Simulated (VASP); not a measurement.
## A slab model of a single sheet of HfTeSe

How does a single sheet of HfTeSe behave as a surface?

Calculated with VASP 6.6.1; PBEsol; plane waves and PAW (Te, Hf, Se).

Most raw output is cut from this account.

### Step 1. Starting point

The cell holds 3 atoms: 1 Te, 1 Hf and 1 Se. Its edges and angles: a = 3.884 Å, b = 3.884 Å, c = 18.271 Å, α = 90.0°, β = 90.0°, γ = 120.0°. It derives from HfTeSe. 1 sheet cut from a layered arrangement of the crystal. Vacuum lies along c.

As a file:

```xyz
3
Lattice="3.8840 0.0000 0.0000 -1.9420 3.3637 0.0000 0.0000 0.0000 18.2710" Properties=species:S:1:pos:R:3
Te    1.9420    1.1212   10.7710
Hf    0.0000    0.0000    8.9504
Se    0.0000    2.2424    7.5000
```

### Step 2. Relaxing the slab

All atoms relax at the fixed cell.

INCAR reads:

```
SYSTEM = HfTeSe
PREC = Normal
ENCUT = 300
EDIFF = 1E-05
NELM = 120
ISMEAR = 0
SIGMA = 0.05
LREAL = .FALSE.
ALGO = Fast
GGA = PS
NBANDS = 14
LORBIT = 11
LWAVE = .FALSE.
LCHARG = .FALSE.
KPAR = 2
IBRION = 2
NSW = 40
ISIF = 2
EDIFFG = -0.03
POTIM = 0.4
MAXMIX = 40
IDIPOL = 3
LDIPOL = .TRUE.
DIPOL = 0.5 0.5 0.497
```

POSCAR reads:

```
HfTeSe
1.0
    3.8840129110      0.0000000000      0.0000000000
   -1.9420064550      3.3636538490      0.0000000000
    0.0000000000      0.0000000000     18.2710317100
Te Hf Se
1 1 1
Direct
    0.6666666670      0.3333333330      0.5895141490
    0.0000000000      0.0000000000      0.4898660350
    0.3333333330      0.6666666670      0.4104858510
```

KPOINTS reads:

```
Automatic mesh
0
Gamma
9 9 1
0 0 0
```

The projector-augmented-wave data sets are Te, Hf and Se (PBE family, release 64).

Run with:

```sh
> mpirun -np 2 vasp_std
```

It took 19 s on 2 MPI ranks of AMD EPYC 7R43, shared host; peak memory 0.27 GiB.

The PAW data sets were made with PBE, which is usual practice but a small mismatch for other functionals. The data set Hf keeps the semicore shell frozen, which is cheaper and a little less accurate. The run keeps the 6 symmetry operations of its start, so it cannot find a distortion of lower symmetry.

Relaxation path:

```tsv
step	energy less that of the first step (eV)	largest force (eV/Å)
1	0.0000	0.1827
2	-0.0015	0.0912
3	-0.0019	0.0684
4	-0.0022	0.0275
```

The atoms that moved most (Å):

```tsv
atom	dx	dy	dz	length
Se3	0.000	0.000	0.015	0.015
Hf2	0.000	0.000	-0.008	0.008
Te1	0.000	0.000	-0.007	0.007
```

Final coordinates:

```cif
data_structure
_symmetry_space_group_name_H-M 'P 1'
_symmetry_Int_Tables_number 1
_cell_length_a 3.8840
_cell_length_b 3.8840
_cell_length_c 18.2710
_cell_angle_alpha 90.000
_cell_angle_beta 90.000
_cell_angle_gamma 120.000
_cell_volume 238.70
loop_
_atom_site_label
_atom_site_type_symbol
_atom_site_fract_x
_atom_site_fract_y
_atom_site_fract_z
_atom_site_occupancy
Te1 Te 0.66667 0.33333 0.58914 1
Hf2 Hf 0.00000 0.00000 0.48944 1
Se3 Se 0.33333 0.66667 0.41129 1
```

This step gave:

* electronic cycles: 35
* electrons: 16
* free energy (TOTEN): -21.00 eV
* energy at zero smearing: -21.00 eV
* Fermi energy: -1.48 eV
* metallic: yes
* dipole moment: 0, 0, 0.003328 e·Å

The run ended after 4 ionic steps, 0.002 eV below its first step, once the forces on the free atoms met EDIFFG = -0.03.

### Step 3. Vacuum level and density of states

A static run writes the electrostatic potential without exchange and correlation (LVHAR), which is flat in the vacuum and gives the level to count from. The dipole correction cancels the field that unlike faces would set up across the vacuum.

INCAR reads:

```
SYSTEM = HfTeSe
PREC = Normal
ENCUT = 300
EDIFF = 1E-06
NELM = 120
ISMEAR = 0
SIGMA = 0.05
LREAL = .FALSE.
ALGO = Fast
GGA = PS
NBANDS = 21
LORBIT = 11
LWAVE = .TRUE.
LCHARG = .TRUE.
IDIPOL = 3
LDIPOL = .TRUE.
DIPOL = 0.5 0.5 0.497
LVHAR = .TRUE.
LVACPOTAV = .TRUE.
LELF = .TRUE.
NEDOS = 1500
```

POSCAR reads:

```
HfTeSe
1.0
    3.8840129110      0.0000000000      0.0000000000
   -1.9420064550      3.3636538490      0.0000000000
    0.0000000000      0.0000000000     18.2710317100
Te Hf Se
1 1 1
Direct
    0.6666666670      0.3333333330      0.5891367095
    0.0000000000      0.0000000000      0.4894401754
    0.3333333330      0.6666666670      0.4112891502
```

KPOINTS is that of step 2.

KPOINTS_OPT reads:

```
Line mode
14
Line-mode
Reciprocal
  0.00000000   0.00000000   0.00000000 GAMMA
  0.50000000   0.00000000   0.00000000 M

  0.50000000   0.00000000   0.00000000 M
  0.33333333   0.33333333   0.00000000 K

  0.33333333   0.33333333   0.00000000 K
  0.00000000   0.00000000   0.00000000 GAMMA
```

Run with:

```sh
> mpirun -np 2 vasp_std
```

The job ended after 33 s (2 MPI ranks; peak memory 0.25 GiB; 65 s of CPU time).

Numbers from this step:

| Quantity | Value |
| --- | --- |
| electronic cycles | 22 |
| Fermi energy | -1.481 eV |
| DOS at the Fermi level | 1.465 states/eV/cell |
| dipole moment | 0, 0, 0.003263 e·Å |
| vacuum levels | 3.335, 3.289 eV |
| work functions of the upper and lower face | 4.816, 4.770 eV |

The electronic bands at the labelled points (eV, zero at the Fermi level; # counts the bands kept):

```tsv
point	#3	#4	#5	#6	#7	#8	#9	#10
Γ	-3.11	-1.71	0.03	0.03	0.72	0.72	1.24	3.33
0.46 of the way	-3.00	-2.67	-1.28	-1.03	0.40	1.85	2.01	3.27
M	-3.06	-3.00	-2.05	-1.34	0.01	2.28	2.29	3.78
0.54 of the way	-3.41	-2.85	-2.46	-2.11	0.89	2.01	2.29	3.57
K	-3.94	-2.75	-2.63	-2.34	1.32	1.86	2.10	3.66
0.54 of the way	-3.17	-2.79	-1.67	-1.27	0.86	1.45	2.35	3.36
Γ	-3.11	-1.71	0.03	0.03	0.72	0.72	1.24	3.33
```

Of the projections kept (Te, Hf, Se), the largest for each band there; the rest of the weight can lie on other orbitals:

```tsv
point	#3	#4	#5	#6	#7	#8	#9	#10
Γ	Hf 0.51	Te 0.50	Te 0.62	Te 0.62	Hf 0.95	Hf 0.95	Hf 0.85	Hf 0.44
M	Se 0.52	Se 0.45	Te 0.59	Te 0.62	Hf 0.81	Hf 0.99	Hf 0.97	Hf 0.68
K	Te 0.47	Te 0.44	Se 0.58	Te 0.59	Hf 0.96	Hf 0.83	Hf 0.83	Hf 0.85
Γ	Hf 0.51	Te 0.50	Te 0.62	Te 0.62	Hf 0.95	Hf 0.95	Hf 0.85	Hf 0.44
```

The density of states has structure finer than the step of the table below, so its rows give means over 0.5 eV, whole bins alone (the curve runs from -12.0 to 7.90 eV). Peaks (eV: height): total -3.94: 8.14, -3.21: 7.33, -3.07: 10.0, 2.35: 9.75; Te s -11.24: 1.26, -11.04: 1.61, -10.71: 2.56, -10.57: 2.54; Te p -4.01: 1.07, -2.14: 1.45, -1.67: 1.42, -1.27: 1.42; Hf s -5.35: 0.447, -4.95: 0.609, -4.68: 0.453, -4.41: 0.555; Hf p -4.01: 0.535, 6.57: 0.464, 6.77: 0.437, 7.64: 0.514.

Means over bins of 0.067 eV. Table of density of states by energy, zero at the Fermi level; means over each step; 7 of 8 lines; values in states/eV/cell:

```tsv
energy (eV)	total	Te s	Te p	Hf s	Hf p	Hf d	Se s
-11.5	0.613	0.356	0.00239	0.0141	0.0144	0.00553	0.0265
-11.0	1.57	0.979	0.00921	0.0311	0.0292	0.0390	0.0219
-10.5	1.83	1.21	0.00946	0.0143	0.0355	0.0622	0.00300
-10.0	0	0	0	0	0	0	0
-9.5	0	0	0	0	0	0	0
-9.0	0	0	0	0	0	0	0
-8.5	0	0	0	0	0	0	0
-8.0	0	0	0	0	0	0	0
-7.5	0	0	0	0	0	0	0
-7.0	0	0	0	0	0	0	0
-6.5	0	0	0	0	0	0	0
-6.0	0	0	0	0	0	0	0
-5.5	0.569	0.00394	0.0537	0.0956	0.00231	0.0487	0.00203
-5.0	1.52	0.0229	0.123	0.243	0.0156	0.124	0.0118
-4.5	2.01	0.0537	0.159	0.263	0.0258	0.188	0.0390
-4.0	3.63	0.0210	0.445	0.0493	0.236	0.444	0.0198
-3.5	1.69	0.00200	0.147	0.0333	0.0646	0.340	0.00195
-3.0	5.57	0.0134	0.581	0.0190	0.183	1.28	0.0136
-2.5	1.48	0.00831	0.342	0.0174	0.0364	0.268	0.0107
-2.0	3.05	0.0387	0.893	0.0321	0.162	0.331	0.00668
-1.5	2.89	0.0179	0.841	0.0102	0.141	0.271	0.00294
-1.0	1.23	0.00661	0.376	0.0116	0.0453	0.215	0.00300
-0.5	0.297	0	0.0907	0	0.00817	0.0666	0
0.0	0.683	0.00308	0.0489	0.0227	0.00518	0.319	0.00298
0.5	1.97	0.00438	0.0860	0.0350	0.0203	1.12	0.00494
1.0	1.60	0.00232	0.0718	0.0174	0.0138	1.00	0.00183
1.5	1.73	0.00401	0.149	0.0105	0.0187	0.964	2.6e-4
2.0	3.44	0.00687	0.177	0.0463	0.0187	2.34	6.2e-4
2.5	2.69	0.00455	0.0743	0.0815	0.00937	2.06	2.8e-4
3.0	0.214	0.00363	0.00353	0.00182	8.7e-4	0.0956	0.0102
3.5	3.37	0.0281	0.0982	0.0676	0.0650	1.52	0.0746
4.0	2.74	0.0397	0.143	0.119	0.0386	0.996	0.0437
4.5	3.14	0.0366	0.168	0.144	0.0761	0.910	0.0376
5.0	2.60	0.0495	0.0949	0.123	0.0495	0.417	0.0432
5.5	4.21	0.0661	0.174	0.267	0.154	0.454	0.0570
6.0	2.41	0.0284	0.0763	0.0856	0.107	0.125	0.0235
6.5	4.48	0.0562	0.145	0.0776	0.244	0.199	0.0318
7.0	2.78	0.0184	0.0904	0.0485	0.136	0.130	0.0188
7.5	5.21	0.0214	0.109	0.0417	0.313	0.165	0.0131
```

Zero at the Fermi level. Planar average of the electrostatic potential against height:

height (Å), planar average of the electrostatic potential (eV) and a bar from the least value:
```
      0.0        4.8 ##############################
      0.5        4.8 ##############################
      1.0        4.8 ##############################
      1.5        4.8 ##############################
      2.0        4.8 ##############################
      2.5        4.8 ##############################
      3.0        4.8 ##############################
      3.5        4.8 ##############################
      4.0        4.8 ##############################
      4.5        4.8 ##############################
      5.0        4.8 ##############################
      5.5        4.7 ##############################
      6.0        4.4 #############################
      6.5        2.9 ###########################
      7.0       -3.4 ################
      7.5       -7.2 ##########
      8.0       -7.8 #########
      8.5       -5.8 ############
      9.0       -6.4 ###########
      9.5       -4.4 ##############
     10.0       -5.4 #############
     10.5      -13.0 
     11.0      -12.6 #
     11.5       -2.7 #################
     12.0        3.2 ###########################
     12.5        4.4 #############################
     13.0        4.7 ##############################
     13.5        4.8 ##############################
     14.0        4.8 ##############################
     14.5        4.8 ##############################
     15.0        4.8 ##############################
     15.5        4.8 ##############################
     16.0        4.8 ##############################
     16.5        4.8 ##############################
     17.0        4.8 ##############################
     17.5        4.8 ##############################
     18.0        4.8 ##############################
```

Density of states in the PAW spheres, an atom over height of the layer and energy from the Fermi level.

Values in states/eV, 22 rows by 3 columns, each cell a mean:
```
0.11 0.82 0.09
0.08 0.43 0.08
0.04 0.09 0.10
0.02 0.07 0.09
0.33 0.45 0.82
0.38 0.37 0.74
0.35 0.58 1.02
0.18 0.33 0.46
0.56 0.56 0.41
1.70 1.58 0.57
0.52 0.48 0.17
0.89 0.78 0.49
0.40 0.38 0.21
0.56 0.56 0.24
0.32 0.36 0.14
0.11 0.14 0.06
0.00 0.00 0.00
0.00 0.00 0.00
0.00 0.00 0.00
0.00 0.00 0.00
0.00 0.00 0.00
0.00 0.00 0.00
```
Columns: height of the layer (Å) from 7.5 to 10.8 (not evenly spaced); rows upwards: energy from the Fermi level (eV) from -7.9 to 0.5.

ELF in the ca plane at fractional y = 0.000, with atoms of Hf within 0.2 Å of it. It is the smooth field of the valence electrons, not physical close to the nuclei.

Ten even steps from '0' (0.00) to '9' (0.82), each cell a mean:
```
00000000000000000110000012210000000000000000
00000000000000012443200256542100000000000000
00000000000000136787411588876420000000000000
00000000000001368998633689999741010000000000
00000000000021368998743689999742000110000000
00000000000000247898522689997531010000000000
00000000000000024565301467754210000000000000
00000000000000001221000124321000000000000000
00000000000000000000000001100000000000000000
```
Columns run along c (18.3 Å), rows up along a (3.9 Å). Atoms in or near the plane, at fractional coordinates: Hf at (0.49, 0.00).

Valence density in the ca plane at fractional y = 0.000, with atoms of Hf within 0.2 Å of it. It is the smooth field of the valence electrons, not physical close to the nuclei.

Ten even steps from '0' (0.00 e/Å³) to '9' (0.34 e/Å³), each cell a mean:
```
00000000000000000124655443210000000000000000
00000000000000001245655654321000000000000000
00000000000000012466544567642000000000000000
00000000000000013798543579863100000000000000
00000000000000014798643579973100000000000000
00000000000000013687544578752100000000000000
00000000000000001355544566431000000000000000
00000000000000001234655543210000000000000000
00000000000000000123554332210000000000000000
```
Columns run along c (18.3 Å), rows up along a (3.9 Å). Atoms in or near the plane, at fractional coordinates: Hf at (0.49, 0.00).

Electrostatic potential energy in the ca plane at fractional y = 0.000, with atoms of Hf within 0.2 Å of it. With pseudopotentials it is smooth inside the atoms' cores, unlike the true potential.

Values in eV, 5 rows by 16 columns, each cell a mean:
```
  3   3   3   3   3   3  -1 -18 -15   0   3   3   3   3   3   3
  3   3   3   3   3   3  -1  -6  -4  -2   2   3   3   3   3   3
  3   3   3   3   3   2  -2  -1  -1  -5   1   3   3   3   3   3
  3   3   3   3   3   3  -1  -9  -7  -1   2   3   3   3   3   3
  3   3   3   3   3   3  -2 -18 -17   0   3   3   3   3   3   3
```
Columns run along c (18.3 Å; values clipped at the 3rd and 97th percentile), rows up along a (3.9 Å). Atoms in or near the plane, at fractional coordinates: Hf at (0.49, 0.00).

The map of layer states is cut here 0.5 eV above the Fermi level, so it leaves out the states above that.

The vacuum level lies 4.82 eV above the Fermi level at the upper face; the two faces differ by 0.05 eV, the step that the slab's dipole of 0.003 e·Å makes.

The program found no field-free point at its default tolerance, but its printed level agrees with the flat part of the planar average.

On this mesh the fine structure of the density of states is sampling noise, and high empty states may be cut by the number of bands.

### Step 4. Tunnelling image, filled states within 1 eV

A partial density over this window, at constant height above the top atom, is the Tersoff-Hamann picture of a tunnelling image.

INCAR reads:

```
SYSTEM = HfTeSe
PREC = Normal
ENCUT = 300
EDIFF = 1E-05
NELM = 120
ISMEAR = 0
SIGMA = 0.05
LREAL = .FALSE.
ALGO = Fast
GGA = PS
NBANDS = 22
LWAVE = .FALSE.
LCHARG = .FALSE.
ISTART = 1
LPARD = .TRUE.
NBMOD = -3
EINT = -1 0
LSEPB = .FALSE.
LSEPK = .FALSE.
```

POSCAR is that of step 3.

KPOINTS is that of step 3.

The WAVECAR or CHGCAR of an earlier step is read.

Run with:

```sh
> mpirun -np 2 vasp_std
```

Wall time 2.4 s (2 MPI ranks); 3.3 s of CPU time.

Local density of states in the window along a and b. Constant height, 2.5 Å above the top atom.

Values in units of 1e-6 e/Å³, 12 rows by 16 columns, each cell a mean:
```
0.2 0.5 0.8 1.5 2.2 3.0 3.5 3.8 3.7 3.3 2.7 1.9 1.2 0.7 0.4 0.2
1.0 0.8 0.7 0.9 1.3 1.7 2.0 2.1 1.8 1.4 1.1 0.8 0.9 1.0 1.1 1.1
2.1 1.5 1.0 0.7 0.6 0.6 0.7 0.7 0.7 0.8 1.1 1.6 2.2 2.6 2.8 2.6
3.4 2.5 1.6 0.8 0.3 0.1 0.1 0.5 1.2 2.0 2.9 3.7 4.3 4.5 4.5 4.1
4.2 3.2 2.0 0.9 0.2 0.2 0.7 1.8 2.9 4.0 4.7 5.1 5.2 5.2 5.2 4.9
4.6 3.4 2.0 0.8 0.4 0.9 2.1 3.5 4.6 5.1 4.9 4.4 4.2 4.5 5.0 5.2
4.4 3.0 1.5 0.7 1.0 2.1 3.7 4.9 5.1 4.2 2.8 1.9 2.2 3.5 4.8 5.2
3.8 2.2 1.0 0.9 1.8 3.4 4.8 5.1 4.1 2.2 0.6 0.5 1.7 3.7 5.0 5.0
2.7 1.3 0.7 1.4 2.8 4.4 5.2 4.8 3.2 1.4 0.7 1.5 3.2 4.8 5.2 4.3
1.5 0.7 0.9 2.0 3.6 4.9 5.3 4.7 3.6 2.9 3.0 4.0 5.0 5.2 4.4 2.9
0.5 0.4 1.1 2.3 3.7 4.8 5.2 5.1 4.8 4.7 4.9 5.1 4.9 4.0 2.7 1.4
0.1 0.4 1.1 2.1 3.2 4.2 4.7 5.0 5.1 5.0 4.7 4.1 3.2 2.1 1.1 0.3
```
Columns: along a (fractional) from 0 to 0.969; rows upwards: along b (fractional) from 0 to 0.969.

Partial charge density in the ca plane at fractional y = 0.000, with atoms of Hf within 0.2 Å of it. It is the smooth field of the valence electrons, not physical close to the nuclei.

Ten even steps from '0' (0.00 × 1e-3 Å⁻³) to '9' (6.85 × 1e-3 Å⁻³), each cell a mean:
```
00000000000000000001664410000000000000000000
00000000000000000012545643210000000000000000
00000000000000000122213566531000000000000000
00000000000000001232112479841000000000000000
00000000000000001232102479952000000000000000
00000000000000000222112478741000000000000000
00000000000000000112324655320000000000000000
00000000000000000002755632100000000000000000
00000000000000000000463100000000000000000000
```
Columns run along c (18.3 Å), rows up along a (3.9 Å). Atoms in or near the plane, at fractional coordinates: Hf at (0.49, 0.00).

Shared out to the nearest atoms, the partial charge density (by size) has 53 % on Te; its largest share on one atom is 53 % (Te1), and it takes 2 of the 3 atoms to pass 80 %.

Between its 5th and 95th percentile the partial density varies by a factor of 17, which sets the contrast of the image.

### Step 5. Tunnelling image, empty states within 1 eV

INCAR, as its differences from that of step 4:

```diff
@@ -16,3 +16,3 @@
 NBMOD = -3
-EINT = -1 0
+EINT = 0 1
 LSEPB = .FALSE.
```

POSCAR is that of step 4.

KPOINTS is that of step 4.

The WAVECAR or CHGCAR of an earlier step is read.

Run with:

```sh
> mpirun -np 2 vasp_std
```

Run time: 2 s. Hardware: 2 MPI ranks.

Local density of states in the window along a and b. Constant height, 2.5 Å above the top atom.

Values in units of 1e-4 e/Å³, 12 rows by 16 columns, each cell a mean:
```
1.0 1.0 1.2 1.5 1.7 2.0 2.3 2.4 2.3 2.2 1.9 1.6 1.4 1.1 1.0 0.9
1.2 1.2 1.3 1.5 1.6 1.8 1.9 1.9 1.8 1.7 1.5 1.4 1.3 1.2 1.2 1.2
1.6 1.5 1.5 1.5 1.6 1.6 1.6 1.6 1.6 1.5 1.5 1.6 1.6 1.6 1.6 1.6
2.1 1.9 1.7 1.6 1.5 1.5 1.5 1.6 1.7 1.8 2.0 2.2 2.3 2.3 2.3 2.2
2.5 2.1 1.8 1.6 1.5 1.5 1.6 1.8 2.1 2.4 2.8 3.0 3.2 3.2 3.1 2.8
2.7 2.2 1.8 1.6 1.6 1.6 1.9 2.3 2.7 3.3 3.8 4.1 4.2 4.1 3.7 3.2
2.6 2.1 1.7 1.6 1.6 1.9 2.3 2.9 3.6 4.2 4.8 5.0 5.0 4.6 3.9 3.3
2.3 1.8 1.5 1.5 1.7 2.1 2.7 3.5 4.3 5.0 5.4 5.4 5.1 4.5 3.7 2.9
1.8 1.5 1.3 1.5 1.8 2.4 3.1 3.9 4.7 5.2 5.4 5.2 4.6 3.9 3.1 2.3
1.3 1.2 1.2 1.5 1.9 2.5 3.2 3.9 4.5 4.8 4.7 4.3 3.7 2.9 2.3 1.7
1.0 1.0 1.2 1.5 1.9 2.5 3.1 3.6 3.9 3.9 3.7 3.2 2.7 2.1 1.6 1.2
0.9 1.0 1.2 1.5 1.9 2.3 2.7 3.0 3.1 3.0 2.7 2.3 1.9 1.5 1.2 1.0
```
Columns: along a (fractional) from 0 to 0.969; rows upwards: along b (fractional) from 0 to 0.969.

Partial charge density in the ca plane at fractional y = 0.000, with atoms of Hf within 0.2 Å of it. It is the smooth field of the valence electrons, not physical close to the nuclei.

Values in Å⁻³, 5 rows by 16 columns, each cell a mean:
```
0.00 0.00 0.00 0.00 0.00 0.00 0.04 0.10 0.10 0.02 0.00 0.00 0.00 0.00 0.00 0.00
0.00 0.00 0.00 0.00 0.00 0.00 0.01 0.03 0.03 0.01 0.00 0.00 0.00 0.00 0.00 0.00
0.00 0.00 0.00 0.00 0.00 0.00 0.01 0.02 0.01 0.01 0.00 0.00 0.00 0.00 0.00 0.00
0.00 0.00 0.00 0.00 0.00 0.00 0.02 0.05 0.04 0.01 0.00 0.00 0.00 0.00 0.00 0.00
0.00 0.00 0.00 0.00 0.00 0.00 0.04 0.11 0.12 0.02 0.00 0.00 0.00 0.00 0.00 0.00
```
Columns run along c (18.3 Å), rows up along a (3.9 Å). Atoms in or near the plane, at fractional coordinates: Hf at (0.49, 0.00).

Shared out to the nearest atoms, the partial charge density (by size) has 65 % on Hf; its largest share on one atom is 65 % (Hf2), and it takes 2 of the 3 atoms to pass 80 %.

Between its 5th and 95th percentile the partial density varies by a factor of 4.5, which sets the contrast of the image.

### Step 6. Putting the energies together

This step: slab, PBEsol; plane waves and PAW (VASP 6.6.1).

No new run; the numbers come from the runs before.

### Step 7. Results

```json
{"work function of the clean slab": "4.82 eV"}
```

**Reading.** The work function is 4.82 eV at the upper face and 4.77 eV at the lower. The atom that ends on top (Te) moved inwards by 0.01 Å, counted from the mean of all atoms. Spin-orbit coupling is left out, which matters for the heavy elements here. The cell in the plane was kept as given and was not relaxed here.

[Lines on the potential files, build, host, timing and source positions are cut from VASP's logs without a mark.]

[Logs are printed without paths, hosts, clocks, repeated set-up lines and the standing remarks that a program may print on its own settings, such as how far it seeks lower states.]

[Hosts, paths, dates, database ids (printed as entryN), source tags and the programs' standing remarks are cut or masked in the printed files.]

[Runs that stopped without an error message from VASP are left out.]

[In band tables of VASP the shares of atoms and orbitals are scaled to a sum of 1 inside the atoms' spheres.]
